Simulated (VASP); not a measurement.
# A vacancy on the Se site in PtSe2 (Sudovikovite), part 3 of 5

Aim: the formation energy and local structure of a vacancy on the Se site in PtSe2 (Sudovikovite). The start is a cell from a database of measured crystal structures.

VASP 6.6.1, plane waves and PAW; the level of theory is named at each step.

So far. Step 2 (The host at zero pressure): An edge changed by 5 % against the database cell. In a metal the coarse mesh may share the blame. Step 3 (The supercell without the defect): The host is treated as a metal, as its relaxation found a gap under 0.3 eV or none, and only the neutral defect is run.

The database entry behind the starting cell has ideal inner coordinates that were not refined, so it need not match the best structure at ambient conditions.

## 4. Reference Se

This step: LDA; plane waves and PAW (Se) (VASP 6.6.1).

System of this step: Se. It takes space group P3_121 (No. 152, trigonal). Conventional cell: a = 4.505 Å, b = 4.505 Å, c = 4.979 Å, α = 90.00°, β = 90.00°, γ = 120.00°. Nearest to Se lie 2 Se at 2.38 Å.

The reference for Se is its crystal, relaxed at the cutoff of the large cell.

INCAR

```
SYSTEM = Se
PREC = Normal
ENCUT = 300
EDIFF = 1E-05
NELM = 120
ISMEAR = 0
SIGMA = 0.1
LREAL = Auto
ALGO = Fast
GGA = CA
NBANDS = 15
LORBIT = 11
LWAVE = .FALSE.
LCHARG = .FALSE.
KPAR = 4
LASPH = .TRUE.
IBRION = 2
NSW = 25
ISIF = 3
EDIFFG = -0.02
POTIM = 0.4
```

POSCAR

```
Se
1.0
    4.5048207049      0.0000000000      0.0000000000
   -2.2524103524      3.9012891699      0.0000000000
    0.0000000000      0.0000000000      4.9787963167
Se
3
Direct
    0.2178929800      0.0000000000      0.3333333300
    0.0000000000      0.2178929800      0.6666666700
    0.7821070200      0.7821070200      0.0000000000
```

KPOINTS

```
Automatic mesh
0
Gamma
7 7 6
0 0 0
```

PAW data sets: Se (LDA family, release 64).

Launch:

```
mpirun -np 4 vasp_std
```

The log of the run:

```text
[banner, memory and clock lines left out]
running    4 mpi-ranks, on    1 nodes
 distrk:  each k-point on    1 cores,    4 groups
 distr:  one band on    1 cores,    1 groups

 POSCAR found type information on POSCAR Se
 POSCAR found :  1 types and       3 ions
|                                                                             |
|               ----> ADVICE to this user running VASP <----                  |
|                                                                             |
|     You have a (more or less) 'small supercell' and for smaller cells       |
|     it is recommended to use the reciprocal-space projection scheme!        |
|     The real-space optimization is not efficient for small cells and it     |
|     is also less accurate ...                                               |
|     Therefore, set LREAL=.FALSE. in the INCAR file.                         |
|                                                                             |

 LDA part: xc-table for (Slater(with rela. corr.)+CA(PZ))
 , standard interpolation
 POSCAR, INCAR and KPOINTS ok, starting setup
 FFT: planning ... GRIDC
 FFT: planning ... GRID_SOFT
 FFT: planning ... GRID
 WAVECAR not read
 entering main loop
       N       E                     dE             d eps       ncg     rms          rms(c)
DAV:   1     0.606188334430E+02    0.60619E+02   -0.52436E+03  1200   0.636E+02
DAV:   2    -0.847225280238E+01   -0.69091E+02   -0.66279E+02  1613   0.135E+02
DAV:   3    -0.123440536281E+02   -0.38718E+01   -0.38603E+01  1410   0.373E+01
DAV:   4    -0.123711314211E+02   -0.27078E-01   -0.27071E-01  1634   0.372E+00
DAV:   5    -0.123713600447E+02   -0.22862E-03   -0.22862E-03  1438   0.322E-01    0.704E+00
RMM:   6    -0.122750039734E+02    0.96356E-01   -0.38848E-02  1200   0.113E+00    0.422E+00
RMM:   7    -0.122371833528E+02    0.37821E-01   -0.79251E-02  1228   0.173E+00    0.201E-01
RMM:   8    -0.122363159114E+02    0.86744E-03   -0.65039E-03  1200   0.565E-01    0.505E-02
RMM:   9    -0.122363647429E+02   -0.48831E-04   -0.54472E-04  1200   0.174E-01    0.365E-02
RMM:  10    -0.122363729890E+02   -0.82461E-05   -0.85711E-05  1184   0.666E-02
   1 F= -.12236373E+02 E0= -.12236373E+02  d E =-.122364E+02
 curvature:   0.00 expect dE= 0.000E+00 dE for cont linesearch  0.000E+00
 trial: gam= 0.00000 g(F)=  0.178E-02 g(S)=  0.480E-01 ort = 0.000E+00 (trialstep = 0.100E+01)
 search vector abs. value=  0.498E-01
 bond charge predicted
       N       E                     dE             d eps       ncg     rms          rms(c)
DAV:   1    -0.123784175996E+02   -0.14205E+00   -0.23753E+00  1200   0.830E+00    0.159E+00
RMM:   2    -0.122944282255E+02    0.83989E-01   -0.10375E-01  1200   0.167E+00    0.809E-01
RMM:   3    -0.122691722538E+02    0.25256E-01   -0.92646E-02  1200   0.152E+00    0.211E-01
RMM:   4    -0.122693404231E+02   -0.16817E-03   -0.52327E-03  1200   0.499E-01    0.144E-01
RMM:   5    -0.122693636309E+02   -0.23208E-04   -0.81985E-04  1200   0.183E-01    0.966E-02
RMM:   6    -0.122693622127E+02    0.14182E-05   -0.12274E-04  1200   0.764E-02    0.216E-02
RMM:   7    -0.122693578558E+02    0.43569E-05   -0.45728E-05  1042   0.407E-02
   2 F= -.12269358E+02 E0= -.12269358E+02  d E =-.329849E-01
[... from here on, the cycles between the ionic steps are left out ...]
   3 F= -.12272404E+02 E0= -.12272404E+02  d E =-.360307E-01
   4 F= -.12294367E+02 E0= -.12294367E+02  d E =-.219635E-01
   5 F= -.12351873E+02 E0= -.12351873E+02  d E =-.794693E-01
   6 F= -.12412367E+02 E0= -.12412367E+02  d E =-.139963E+00
   7 F= -.12462050E+02 E0= -.12462049E+02  d E =-.496826E-01
   8 F= -.12465469E+02 E0= -.12465469E+02  d E =-.531021E-01
   9 F= -.12465492E+02 E0= -.12465492E+02  d E =-.531252E-01
  10 F= -.12470679E+02 E0= -.12470679E+02  d E =-.518676E-02
  11 F= -.12479602E+02 E0= -.12479602E+02  d E =-.141102E-01
  12 F= -.12480123E+02 E0= -.12480123E+02  d E =-.146311E-01
  13 F= -.12480151E+02 E0= -.12480151E+02  d E =-.146584E-01
  14 F= -.12480147E+02 E0= -.12480147E+02  d E =-.146545E-01
  15 F= -.12480255E+02 E0= -.12480255E+02  d E =-.108540E-03
  16 F= -.12480267E+02 E0= -.12480267E+02  d E =-.120571E-03
 curvature:  -1.23 expect dE=-0.140E-03 dE for cont linesearch -0.173E-07
 trial: gam= 0.70712 g(F)=  0.353E-05 g(S)=  0.110E-03 ort =-0.171E-05 (trialstep = 0.123E+01)
 search vector abs. value=  0.216E-03
 bond charge predicted
       N       E                     dE             d eps       ncg     rms          rms(c)
DAV:   1    -0.124805316427E+02   -0.26966E-03   -0.10322E-02  1256   0.576E-01    0.653E-02
RMM:   2    -0.124804145412E+02    0.11710E-03   -0.41144E-04  1200   0.131E-01    0.385E-02
RMM:   3    -0.124803633072E+02    0.51234E-04   -0.17429E-04  1200   0.742E-02    0.119E-02
RMM:   4    -0.124803639276E+02   -0.62036E-06   -0.12435E-05   783   0.248E-02
  17 F= -.12480364E+02 E0= -.12480364E+02  d E =-.966888E-04
 trial-energy change:   -0.000097  1 .order   -0.000096   -0.000138   -0.000053
 step:   1.9899(harm=  1.9899)  dis= 0.00228  next Energy=   -12.480379 (dE=-0.112E-03)
 reached required accuracy - stopping structural energy minimisation
```

Elapsed: 22 s, on 4 MPI ranks of Intel Xeon 6975P-C (Granite Rapids), shared host; peak memory 0.57 GiB.

From OUTCAR (step 4):

```text
  LATTYP: Found a hexagonal cell.
 ALAT       =     4.5048207049
 C/A-ratio  =     1.1052152001

 Subroutine GETGRP returns: Found  6 space group operations
 (whereof  2 operations were pure point group operations)

The static configuration has the point symmetry C_2 .
 The point group associated with its full space group is D_3 .

 Found     40 irreducible k-points:

   k-points           NKPTS =     40   k-points in BZ     NKDIM =     40   number of bands    NBANDS=     15

   dimension x,y,z NGX =    20 NGY =   20 NGZ =   24
   dimension x,y,z NGXF=    40 NGYF=   40 NGZF=   48

   ENCUT  =  300.0 eV  22.05 Ry    4.70 a.u.   6.36  6.36  7.03*2*pi/ulx,y,z

   NELECT =      18.0000    total number of electrons

 E-fermi :   4.7710

 k-point     1 :       0.0000    0.0000    0.0000
  band No.  band energies     occupation
    ...
      5       1.0430      2.00000
      6       1.0430      2.00000
      7       2.4790      2.00000
      8       2.4790      2.00000
      9       3.7363      2.00000
     10       5.7634      0.00000
     11       5.7634      0.00000
     12       6.4392      0.00000
     13      10.6360      0.00000
     14      10.6360      0.00000
    ...

 k-point     2 :       0.1429    0.0000    0.0000
  band No.  band energies     occupation
    ...
      5       0.4171      2.00000
      6       0.8379      2.00000
      7       2.8039      2.00000
      8       3.2508      2.00000
      9       3.7023      2.00000
     10       5.5103      0.00000
     11       5.7023      0.00000
     12       6.3716      0.00000
     13      10.2387      0.00000
     14      10.6018      0.00000
    ...

  Total       -0.0057757     -0.0057757      0.0254890     -0.0000000      0.0000000     -0.0000000
  in kB       -0.1340397     -0.1340397      0.5915317     -0.0000000      0.0000000     -0.0000000
  external PRESSURE =       0.1078175 kB  Pullay stress =       0.0000000 kB

  energy-cutoff  :      300.00
  volume of cell :       69.04
      direct lattice vectors                 reciprocal lattice vectors
     3.943162584 -0.000000000  0.000000000     0.253603542  0.146418074 -0.000000000
    -1.971581292  3.414878969  0.000000000     0.000000000  0.292836147 -0.000000000
    -0.000000000  0.000000000  5.127019746    -0.000000000 -0.000000000  0.195045085

 POSITION                                       TOTAL-FORCE (eV/Angst)
 -----------------------------------------------------------------------------------
      1.01153     -0.00000      1.70901        -0.006473      0.000000     -0.000000
      3.43740      0.87601      3.41801         0.003237     -0.005606     -0.000000
      1.46582      2.53887      0.00000         0.003237      0.005606      0.000000
 -----------------------------------------------------------------------------------
    total drift:                                0.000004     -0.000002      0.000000

  FREE ENERGIE OF THE ION-ELECTRON SYSTEM (eV)
  ---------------------------------------------------
  free  energy   TOTEN  =       -12.4803639276 eV

  energy  without entropy=      -12.4803639275  energy(sigma->0) =      -12.48036393

 total charge
# of ion       s       p       d       tot
------------------------------------------
    1        1.531   2.137   0.059   3.728
    2        1.531   2.137   0.059   3.728
    3        1.531   2.137   0.059   3.728
--------------------------------------------------
tot          4.594   6.411   0.178  11.184

[... 1 part as in an earlier step ...]

[... 7 further parts left out ...]
```

CONTCAR:

```
Se
   1.00000000000000
     3.9431625844750964   -0.0000000000068090    0.0000000000000000
    -1.9715812921996794    3.4148789693871464    0.0000000000000000
    -0.0000000000000000    0.0000000000000000    5.1270197461579983
  Se
     3
Direct
     0.2565275937955265    0.0000000000000218    0.3333333300000021
     0.9999999999999966    0.2565275937954762    0.6666666699999979
     0.7434724062044769    0.7434724062045019    0.0000000000000000
```

The gap is read on the k-mesh alone, so it is an upper bound where the band edges lie off the mesh. After so large a change of volume the plane waves of the start cell no longer fit, so the final stress carries a basis-set error. The run keeps the 6 symmetry operations of its start, so it cannot find a distortion of lower symmetry.

The steps of the relaxation:

```
step  energy less that of the first step (eV)  largest force (eV/Å)  pressure (GPa)  volume (Å³)
   1                                   0.0000                0.1239           -2.02        87.50
   2                                  -0.0330                0.5031           -0.24        83.83
   3                                  -0.0360                0.6696            0.58        82.37
   4                                  -0.0580                0.6375            0.65        81.11
   5                                  -0.1155                0.5698            1.05        77.37
   6                                  -0.1760                0.5105            3.16        70.18
   7                                  -0.2257                0.0512            0.21        70.91
   8                                  -0.2291                0.0926           -0.79        71.19
   9                                  -0.2291                0.0813           -0.73        71.17
  10                                  -0.2343                0.0734           -0.61        70.71
  11                                  -0.2432                0.0405           -0.20        69.30
  12                                  -0.2438                0.0288            0.00        68.77
  13                                  -0.2438                0.0307           -0.03        68.86
  14                                  -0.2438                0.0319           -0.04        68.90
  15                                  -0.2439                0.0124            0.07        68.90
  16                                  -0.2439                0.0055            0.10        68.90
  17                                  -0.2440                0.0065            0.01        69.04
```

```
     cell as run  before  after   change
           a (Å)   4.505  3.943  -12.5 %
           b (Å)   4.505  3.943  -12.5 %
           c (Å)   4.979  5.127   +3.0 %
volume (Å³/atom)   29.17  23.01  -21.1 %
```

The atoms that moved most (Å, as changes of fractional coordinates times the final cell):

```
atom      dx      dy     dz  length
 Se2  -0.076   0.132  0.000   0.152
 Se3  -0.076  -0.132  0.000   0.152
 Se1   0.152   0.000  0.000   0.152
```

Final coordinates:

```
Se
1.0
     3.94316    0.00000    0.00000
    -1.97158    3.41488    0.00000
     0.00000    0.00000    5.12702
Se
3
Direct
  0.25653 0.00000 0.33333
  0.00000 0.25653 0.66667
  0.74347 0.74347 0.00000
```

This step gave:

| Quantity | Value |
| --- | --- |
| electronic cycles | 91 |
| electrons | 18 |
| free energy (TOTEN) | -12.48 eV |
| Fermi energy | 4.771 eV |
| labelled metallic, from the levels on this mesh | no |
| gap on the k-mesh | 0.8097 eV |
| least direct gap on the k-mesh | 1.018 eV |

The run ended after 17 ionic steps, 0.244 eV below its first step, once forces and stress met EDIFFG = -0.02.

Energy at zero smearing: -12.48036 eV.

## 5. Reference Pt

This step: LDA; plane waves and PAW (Pt) (VASP 6.6.1).

System of this step: Pt. The structure is cubic, space group Fm-3m (No. 225). The conventional cell has a = 3.920 Å, b = 3.920 Å, c = 3.920 Å, α = 90.00°, β = 90.00°, γ = 90.00°. Nearest to Pt lie 12 Pt at 2.77 Å.

Pt is not exchanged here; its energy serves the host's formation enthalpy.

INCAR

```
SYSTEM = Pt
PREC = Normal
ENCUT = 300
EDIFF = 1E-05
NELM = 120
ISMEAR = 1
SIGMA = 0.1
LREAL = Auto
ALGO = Fast
GGA = CA
NBANDS = 11
LASPH = .TRUE.
LORBIT = 11
LWAVE = .FALSE.
LCHARG = .FALSE.
KPAR = 4
IBRION = 2
NSW = 25
ISIF = 3
EDIFFG = -0.02
POTIM = 0.4
```

POSCAR

```
Pt
1.0
    0.0000000000      1.9600000000      1.9600000000
    1.9600000000      0.0000000000      1.9600000000
    1.9600000000      1.9600000000      0.0000000000
Pt
1
Direct
    0.0000000000      0.0000000000      0.0000000000
```

KPOINTS

```
Automatic mesh
0
Gamma
12 12 12
0 0 0
```

PAW data sets: Pt (LDA family, release 64).

Launch:

```
mpirun -np 4 vasp_std
```

The log of the run:

```text
[banner, memory and clock lines left out]
running    4 mpi-ranks, on    1 nodes
 distrk:  each k-point on    1 cores,    4 groups
 distr:  one band on    1 cores,    1 groups

 POSCAR found type information on POSCAR Pt
 POSCAR found :  1 types and       1 ions
 [... a notice as in an earlier step ...]

 LDA part: xc-table for (Slater(with rela. corr.)+CA(PZ))
 , standard interpolation
 POSCAR, INCAR and KPOINTS ok, starting setup
 FFT: planning ... GRIDC
 FFT: planning ... GRID_SOFT
 FFT: planning ... GRID
 WAVECAR not read
 entering main loop
       N       E                     dE             d eps       ncg     rms          rms(c)
DAV:   1     0.188385808203E+02    0.18839E+02   -0.37613E+03  1904   0.512E+02
DAV:   2    -0.766028170053E+01   -0.26499E+02   -0.25649E+02  1842   0.127E+02
DAV:   3    -0.793748257441E+01   -0.27720E+00   -0.27697E+00  1841   0.120E+01
DAV:   4    -0.793853025161E+01   -0.10477E-02   -0.10476E-02  1815   0.859E-01
DAV:   5    -0.793853844824E+01   -0.81966E-05   -0.81954E-05  1848   0.698E-02    0.133E+01
RMM:   6    -0.755459603550E+01    0.38394E+00   -0.38395E-01  1584   0.516E+00    0.685E+00
RMM:   7    -0.751424617021E+01    0.40350E-01   -0.64627E-02  1584   0.224E+00    0.260E+00
RMM:   8    -0.751033738960E+01    0.39088E-02   -0.11241E-02  1584   0.878E-01    0.725E-01
RMM:   9    -0.750964686635E+01    0.69052E-03   -0.14429E-03  1584   0.310E-01    0.425E-02
RMM:  10    -0.750966446417E+01   -0.17598E-04   -0.15814E-04  1517   0.834E-02    0.497E-02
RMM:  11    -0.750966604199E+01   -0.15778E-05   -0.13966E-05  1181   0.253E-02
   1 F= -.75096660E+01 E0= -.75089468E+01  d E =-.750967E+01
 curvature:   0.00 expect dE= 0.000E+00 dE for cont linesearch  0.000E+00
 trial: gam= 0.00000 g(F)=  0.213E-64 g(S)=  0.334E-01 ort = 0.000E+00 (trialstep = 0.100E+01)
 search vector abs. value=  0.334E-01
 bond charge predicted
       N       E                     dE             d eps       ncg     rms          rms(c)
DAV:   1    -0.781805698533E+01   -0.30839E+00   -0.68839E+00  1629   0.244E+01    0.484E+00
RMM:   2    -0.750788318500E+01    0.31017E+00   -0.31063E-01  1584   0.457E+00    0.148E+00
RMM:   3    -0.748524055092E+01    0.22643E-01   -0.42780E-02  1584   0.181E+00    0.653E-01
RMM:   4    -0.748630986966E+01   -0.10693E-02   -0.40856E-03  1584   0.531E-01    0.115E-01
RMM:   5    -0.748644788005E+01   -0.13801E-03   -0.57382E-04  1582   0.173E-01    0.437E-02
RMM:   6    -0.748645311215E+01   -0.52321E-05   -0.55710E-05  1454   0.571E-02
   2 F= -.74864531E+01 E0= -.74856072E+01  d E =0.232129E-01
[...]
3 F= -.75149992E+01 E0= -.75142471E+01  d E =-.533318E-02
 curvature:  -0.14 expect dE=-0.264E-04 dE for cont linesearch -0.264E-04
 ZBRENT: interpolating
 opt :   0.3241  next Energy=    -7.515024 (dE=-0.536E-02)
 bond charge predicted
       N       E                     dE             d eps       ncg     rms          rms(c)
DAV:   1    -0.751513328703E+01   -0.13497E-03   -0.23130E-03  1839   0.452E-01    0.730E-02
RMM:   2    -0.751504096185E+01    0.92325E-04   -0.97768E-05  1574   0.815E-02    0.319E-02
RMM:   3    -0.751503573540E+01    0.52264E-05   -0.88846E-06   875   0.266E-02
   4 F= -.75150357E+01 E0= -.75142804E+01  d E =-.536969E-02
 curvature:  -0.14 expect dE=-0.941E-06 dE for cont linesearch -0.941E-06
 trial: gam=-0.01418 g(F)=  0.911E-59 g(S)=  0.691E-05 ort = 0.480E-03 (trialstep = 0.865E+00)
 search vector abs. value=  0.153E-08
 reached required accuracy - stopping structural energy minimisation
```

It took 3 s on 4 MPI ranks; peak memory 0.38 GiB; 8.1 s of CPU time.

From OUTCAR (step 5):

```text
   k-points           NKPTS =     72   k-points in BZ     NKDIM =     72   number of bands    NBANDS=     11

   ENCUT  =  300.0 eV  22.05 Ry    4.70 a.u.   3.91  3.91  3.91*2*pi/ulx,y,z

   NELECT =      10.0000    total number of electrons

 E-fermi :  11.5990

 k-point     1 :       0.0000    0.0000    0.0000
  band No.  band energies     occupation
    ...
      2       7.6281      2.00000
      3       7.6281      2.00000
      4       7.6281      2.00000
      5       9.9010      2.00000
      6       9.9010      2.00000
      7      26.1219      0.00000
      8      31.1656      0.00000
      9      31.1656      0.00000
     10      31.1656      0.00000
     11      36.6976      0.00000

  Total       -0.0077268     -0.0077268     -0.0077268      0.0000000      0.0000000      0.0000000
  in kB       -0.8388589     -0.8388589     -0.8388589      0.0000000      0.0000000      0.0000000
  external PRESSURE =      -0.8388589 kB  Pullay stress =       0.0000000 kB

 POSITION                                       TOTAL-FORCE (eV/Angst)
 -----------------------------------------------------------------------------------
      0.00000      1.94684      1.94684         0.000000      0.000000      0.000000
 -----------------------------------------------------------------------------------
    total drift:                               -0.000000     -0.000000      0.000000

  FREE ENERGIE OF THE ION-ELECTRON SYSTEM (eV)
  ---------------------------------------------------
  free  energy   TOTEN  =        -7.5150357354 eV

  energy  without entropy=       -7.5127696116  energy(sigma->0) =       -7.51428036

[... 1 part as in an earlier step ...]

[... 15 further parts left out ...]
```

The run keeps the 48 symmetry operations of its start, so it cannot find a distortion of lower symmetry.

Relaxation path:

```
step  energy less that of the first step (eV)  largest force (eV/Å)  pressure (GPa)  volume (Å³)
   1                                   0.0000                0.0000           -5.71        15.06
   2                                   0.0232                0.0000           15.10        14.14
   3                                  -0.0053                0.0000           -0.43        14.78
   4                                  -0.0054                0.0000           -0.08        14.76
```

```
conventional cell, symmetrised  before  after  change
                         a (Å)   3.920  3.894  -0.7 %
                         b (Å)   3.920  3.894  -0.7 %
                         c (Å)   3.920  3.894  -0.7 %
              volume (Å³/atom)   15.06  14.76  -2.0 %
```

The relaxed structure:

```xyz
1
Lattice="0.0000 1.9468 1.9468 1.9468 0.0000 1.9468 1.9468 1.9468 0.0000" Properties=species:S:1:pos:R:3 pbc="T T T"
Pt    0.0000    0.0000    0.0000
```

This step gave:

```
electronic cycles                               : 26
electrons                                       : 10
free energy (TOTEN)                             : -7.515 eV
energy at zero smearing                         : -7.514 eV
Fermi energy                                    : 11.60 eV
labelled metallic, from the levels on this mesh : yes
```

The run ended after 4 ionic steps, 0.005 eV below its first step, once forces and stress met EDIFFG = -0.02.

Energy at zero smearing: -7.51428 eV.

(Part 3 of 5 ends here.)

[Lines on the potential files, build, host, timing and source positions are cut from VASP's logs without a mark.]

[Logs are printed without paths, hosts, clocks, repeated set-up lines and the standing remarks that a program may print on its own settings, such as how far it seeks lower states.]

[Hosts, paths, dates, database ids (printed as entryN), source tags and the programs' standing remarks are cut or masked in the printed files.]

[In band tables of VASP the shares of atoms and orbitals are scaled to a sum of 1 inside the atoms' spheres.]

[Runs that stopped without an error message from VASP are left out.]
